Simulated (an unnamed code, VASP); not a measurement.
## Cross-check of AlClO between VASP and the unnamed code

One calculation is typed for both programs; each brings its own data sets. How far apart do they land? Of the first pair: The two relaxations start from unlike cells of this crystal (the structure described is the unnamed code's start), so only their ends are compared.

Calculated with the unnamed code; plane waves, with VASP 6.6.1 beside it; PBEsol with D3(BJ) and PBE.

## 1. Set-up

It takes space group Pmmn (No. 59, orthorhombic). The conventional cell has a = 3.610 Å, b = 3.620 Å, c = 7.670 Å, α = 90.00°, β = 90.00°, γ = 90.00°. Nearest to Al lie 4 O at 1.81 to 2.06 Å and 2 Cl at 2.52 Å. Nearest to Cl lie 2 Al at 2.52 Å. Nearest to O lie 4 Al at 1.81 to 2.06 Å. Farther neighbours and most contacts between anions are not listed.

Structure file:

```cif
data_structure
_symmetry_space_group_name_H-M 'P 1'
_symmetry_Int_Tables_number 1
_cell_length_a 3.6100
_cell_length_b 3.6200
_cell_length_c 7.6700
_cell_angle_alpha 90.000
_cell_angle_beta 90.000
_cell_angle_gamma 90.000
_cell_volume 100.23
loop_
_atom_site_label
_atom_site_type_symbol
_atom_site_fract_x
_atom_site_fract_y
_atom_site_fract_z
_atom_site_occupancy
Al1 Al 0.00000 0.50000 0.07000 1
Al2 Al 0.50000 0.00000 0.93000 1
Cl3 Cl 0.50000 0.50000 0.30000 1
Cl4 Cl 0.00000 0.00000 0.70000 1
O5 O 0.50000 0.50000 0.94000 1
O6 O 0.00000 0.00000 0.06000 1
```

## 2. VASP: relaxation of cell and atoms, PBEsol with D3(BJ)

The relaxed volume is the usual yardstick between codes: in a stiff, nearly cubic crystal its relative difference is about their pressure difference at one cell divided by the bulk modulus.

Lines of VASP's logs that name or quote its potential files are left out.

Contents of INCAR:

```
SYSTEM = AlClO
PREC = Accurate
ENCUT = 600
EDIFF = 1E-07
NELM = 120
ISMEAR = 0
SIGMA = 0.02
LREAL = .FALSE.
ALGO = Normal
GGA = PS
IVDW = 12
NBANDS = 22
LORBIT = 11
LWAVE = .FALSE.
LCHARG = .FALSE.
ISIF = 3
IBRION = 2
NSW = 80
EDIFFG = -0.005
LASPH = .TRUE.
GGA_COMPAT = .FALSE.
NELMIN = 4
EFERMI = MIDGAP
KPAR = 2
```

Contents of POSCAR:

```
AlClO
1.0
    3.1214481814      0.0000000000      0.0000000000
    0.0000000000      3.6191447192      0.0000000000
    0.0000000000      0.0000000000      7.5872866461
Al Cl O
2 2 2
Direct
    0.0000000000      0.5000000000      0.1084643667
    0.5000000000      0.0000000000      0.8915356333
    0.5000000000      0.5000000000      0.3282722830
    0.0000000000      0.0000000000      0.6717277170
    0.5000000000      0.5000000000      0.9482333984
    0.0000000000      0.0000000000      0.0517666016
```

Contents of KPOINTS:

```
Automatic mesh
0
Gamma
6 6 4
0 0 0
```

PAW data sets: Al, Cl and O (PBE family, release 64).

On the command line:

```
$ mpirun -np 2 vasp_std
```

Numbers of over 12 decimals in the logs are rounded to 6 here.

Output:

```text
[banner, memory and clock lines left out]
running    2 mpi-ranks, on    1 nodes
 distrk:  each k-point on    1 cores,    2 groups
 distr:  one band on    1 cores,    1 groups

 POSCAR found type information on POSCAR AlClO
 POSCAR found :  3 types and       6 ions
|                                                                             |
|               ----> ADVICE to this user running VASP <----                  |
|                                                                             |
|     You enforced a specific xc type in the INCAR file but a different       |
|     [... a line on the potential file left out ...]
|     I HOPE YOU KNOW WHAT YOU ARE DOING!                                     |
|                                                                             |

 LDA part: xc-table for (Slater+PW92), standard interpolation
 POSCAR, INCAR and KPOINTS ok, starting setup
 FFT: planning ... GRIDC
 FFT: planning ... GRID_SOFT
 FFT: planning ... GRID
 WAVECAR not read
 entering main loop
       N       E                     dE             d eps       ncg     rms          rms(c)
DAV:   1     0.182499208061E+03    0.18250E+03   -0.16230E+04  2112   0.145E+03
DAV:   2    -0.284316129582E+02   -0.21093E+03   -0.20205E+03  2940   0.270E+02
DAV:   3    -0.401547169822E+02   -0.11723E+02   -0.11674E+02  2676   0.698E+01
DAV:   4    -0.403077220924E+02   -0.15301E+00   -0.15286E+00  2654   0.897E+00
DAV:   5    -0.403109532388E+02   -0.32311E-02   -0.32307E-02  2634   0.129E+00    0.128E+01
DAV:   6    -0.370896271534E+02    0.32213E+01   -0.11680E+01  2454   0.232E+01    0.516E+00
DAV:   7    -0.370605174672E+02    0.29110E-01   -0.75946E-01  2666   0.526E+00    0.376E+00
DAV:   8    -0.370251383438E+02    0.35379E-01   -0.70833E-02  2496   0.196E+00    0.149E+00
DAV:   9    -0.370195617622E+02    0.55766E-02   -0.13243E-02  2822   0.126E+00    0.272E-01
DAV:  10    -0.370204196556E+02   -0.85789E-03   -0.85960E-03  2550   0.650E-01    0.190E-01
DAV:  11    -0.370202007961E+02    0.21886E-03   -0.11055E-03  2634   0.244E-01    0.105E-01
DAV:  12    -0.370202145592E+02   -0.13763E-04   -0.84244E-05  2520   0.583E-02    0.769E-02
DAV:  13    -0.370202195473E+02   -0.49881E-05   -0.17002E-04  2416   0.881E-02    0.219E-02
DAV:  14    -0.370202197098E+02   -0.16248E-06   -0.13659E-05  2618   0.246E-02    0.127E-02
DAV:  15    -0.370202191307E+02    0.57913E-06   -0.15212E-06  2616   0.103E-02    0.695E-03
DAV:  16    -0.370202189390E+02    0.19166E-06   -0.11523E-06  2590   0.773E-03    0.371E-03
DAV:  17    -0.370202189473E+02   -0.82721E-08   -0.53082E-08  1668   0.170E-03
   1 F= -.38077571E+02 E0= -.38077571E+02  d E =-.380776E+02
 curvature:   0.00 expect dE= 0.000E+00 dE for cont linesearch  0.000E+00
 trial: gam= 0.00000 g(F)=  0.764E-06 g(S)=  0.941E-05 ort = 0.000E+00 (trialstep = 0.100E+01)
 search vector abs. value=  0.102E-04
 bond charge predicted
       N       E                     dE             d eps       ncg     rms          rms(c)
DAV:   1    -0.370202961763E+02   -0.77237E-04   -0.90426E-04  2184   0.206E-01    0.189E-02
DAV:   2    -0.370202903725E+02    0.58038E-05   -0.20922E-05  2646   0.326E-02    0.108E-02
DAV:   3    -0.370202869545E+02    0.34181E-05   -0.55575E-06  2604   0.188E-02    0.270E-03
DAV:   4    -0.370202867953E+02    0.15913E-06   -0.86389E-07  2598   0.636E-03    0.239E-03
DAV:   5    -0.370202867016E+02    0.93712E-07   -0.87637E-08  1344   0.237E-03
   2 F= -.38077577E+02 E0= -.38077577E+02  d E =-.578510E-05
 trial-energy change:   -0.000006  1 .order   -0.000006   -0.000010   -0.000001
 step:   1.1653(harm=  1.1653)  dis= 0.00011  next Energy=   -38.077577 (dE=-0.593E-05)
 reached required accuracy - stopping structural energy minimisation
```

From OUTCAR (step 2):

```text
ion  position               nearest neighbor table
   1  0.000  0.500  0.108-   6 1.86   6 1.86   5 1.98   5 1.98   3 2.28   3 2.28   2 2.90   2 2.90
                             2 2.90   2 2.90
   2  0.500  0.000  0.892-   5 1.86   5 1.86   6 1.98   6 1.98   4 2.28   4 2.28   1 2.90   1 2.90
                             1 2.90   1 2.90
   3  0.500  0.500  0.328-   1 2.28   1 2.28
   4  0.000  0.000  0.672-   2 2.28   2 2.28
   5  0.500  0.500  0.948-   2 1.86   2 1.86   1 1.98   1 1.98
   6  0.000  0.000  0.052-   1 1.86   1 1.86   2 1.98   2 1.98

  LATTYP: Found a simple orthorhombic cell.
 ALAT       =     3.1214481814
 B/A-ratio  =     1.1594441134
 C/A-ratio  =     2.4306944101

 Subroutine GETGRP returns: Found  8 space group operations
 (whereof  4 operations were pure point group operations)

The static configuration has the point symmetry C_2v.
 The point group associated with its full space group is D_2h.

 Found     48 irreducible k-points:

   k-points           NKPTS =     48   k-points in BZ     NKDIM =     48   number of bands    NBANDS=     22

   dimension x,y,z NGX =    28 NGY =   30 NGZ =   64
   dimension x,y,z NGXF=    56 NGYF=   60 NGZF=  128

   ENCUT  =  600.0 eV  44.10 Ry    6.64 a.u.   6.23  7.23 15.15*2*pi/ulx,y,z

   NELECT =      32.0000    total number of electrons

 k-points in reciprocal lattice and weights: Automatic mesh
   0.00000000  0.00000000  0.00000000       0.007
   0.16666667  0.00000000  0.00000000       0.014
   0.33333333  0.00000000  0.00000000       0.014
   0.50000000  0.00000000  0.00000000       0.007
   0.00000000  0.16666667  0.00000000       0.014
   0.16666667  0.16666667  0.00000000       0.028
   0.33333333  0.16666667  0.00000000       0.028
   0.50000000  0.16666667  0.00000000       0.014
   0.00000000  0.33333333  0.00000000       0.014
[...]
0.33333333  0.50000000  0.50000000       0.014
   0.50000000  0.50000000  0.50000000       0.007

 Edisp (eV)   -1.05735

 average (electrostatic) potential at core
       1 -75.0138       2 -75.0138       3 -90.6851       4 -90.6851       5 -70.6423
       6 -70.6423

 E-fermi :   5.9008

 k-point     1 :       0.0000    0.0000    0.0000
  band No.  band energies     occupation
    ...
     12       2.2470      2.00000
     13       2.6311      2.00000
     14       2.6835      2.00000
     15       2.7293      2.00000
     16       2.8261      2.00000
     17       8.8418      0.00000
     18       9.9783      0.00000
     19      10.7163      0.00000
     20      11.8926      0.00000
     21      12.8335      0.00000
    ...

 k-point     2 :       0.1667    0.0000    0.0000
  band No.  band energies     occupation
    ...
     12       1.6580      2.00000
     13       1.9129      2.00000
     14       2.3934      2.00000
     15       2.6310      2.00000
     16       2.7311      2.00000
     17       9.8238      0.00000
     18      11.0237      0.00000
     19      11.5089      0.00000
     20      12.1435      0.00000
     21      13.1285      0.00000
    ...

 k-point     3 :       0.3333    0.0000    0.0000
  band No.  band energies     occupation
    ...
     12       0.9844      2.00000
     13       1.5870      2.00000
     14       2.3643      2.00000
     15       2.7209      2.00000
     16       2.8525      2.00000
     17      10.4977      0.00000
     18      10.6697      0.00000
     19      11.6838      0.00000
     20      12.6669      0.00000
     21      13.0838      0.00000
    ...

 Edisp (eV)   -1.05729

  Total      -0.00880    -0.00175    -0.00829     0.00000     0.00000     0.00000
  in kB      -0.16449    -0.03267    -0.15499     0.00000     0.00000     0.00000
  external pressure =       -0.12 kB  Pullay stress =        0.00 kB

  energy-cutoff  :      600.00
  volume of cell :       85.72
      direct lattice vectors                 reciprocal lattice vectors
     3.121146696  0.000000000  0.000000000     0.320395065  0.000000000  0.000000000
     0.000000000  3.620025216  0.000000000     0.000000000  0.276241170  0.000000000
     0.000000000  0.000000000  7.586645364     0.000000000  0.000000000  0.131810563

 POSITION                                       TOTAL-FORCE (eV/Angst)
 -----------------------------------------------------------------------------------
      0.00000      1.81001      0.82294         0.000000      0.000000     -0.003707
      1.56057      0.00000      6.76371         0.000000      0.000000      0.003707
      1.56057      1.81001      2.49058         0.000000      0.000000      0.003861
      0.00000      0.00000      5.09607         0.000000      0.000000     -0.003861
      1.56057      1.81001      7.19399         0.000000      0.000000      0.000057
      0.00000      0.00000      0.39265         0.000000      0.000000     -0.000057
 -----------------------------------------------------------------------------------
    total drift:                                0.000000      0.000000      0.000000

  FREE ENERGIE OF THE ION-ELECTRON SYSTEM (eV)
  ---------------------------------------------------
  free  energy   TOTEN  =       -38.0775770686 eV

  energy  without entropy=      -38.0775770686  energy(sigma->0) =      -38.07757707

 reached required accuracy - stopping structural energy minimisation

 total charge
# of ion       s       p       d       tot
------------------------------------------
    1        0.311   0.380   0.000   0.691
    2        0.311   0.380   0.000   0.691
    3        1.592   3.561   0.000   5.154
    4        1.592   3.561   0.000   5.154
    5        1.544   3.613   0.000   5.157
    6        1.544   3.613   0.000   5.157
--------------------------------------------------
tot          6.893  15.109   0.000  22.003

[... 3 further parts left out ...]
```

CONTCAR:

```
AlClO
   1.00000000000000
     3.1211466960627390    0.0000000000000000    0.0000000000000000
     0.0000000000000000    3.6200252161096245    0.0000000000000000
     0.0000000000000000    0.0000000000000000    7.5866453641199625
  Al              Cl              O
     2     2     2
Direct
     0.0000000000000000    0.5000000000000000    0.1084717157397315
     0.5000000000000000    0.0000000000000000    0.8915282842602684
     0.5000000000000000    0.5000000000000000    0.3282845952529492
     0.0000000000000000    0.0000000000000000    0.6717154047470508
     0.5000000000000000    0.5000000000000000    0.9482441097815910
     0.0000000000000000    0.0000000000000000    0.0517558902184090
```

The run keeps the 8 symmetry operations of its start, so it cannot find a distortion of lower symmetry.

[end of part 1 of 2]

[Lines on the potential files, build, host, timing and source positions are cut from VASP's logs without a mark.]

[Logs are printed without paths, hosts, clocks, repeated set-up lines and the standing remarks that a program may print on its own settings, such as how far it seeks lower states.]

[Hosts, paths, dates, database ids (printed as entryN), source tags and the programs' standing remarks are cut or masked in the printed files.]

[VASP runs that did not converge can be left out without a line of their own.]
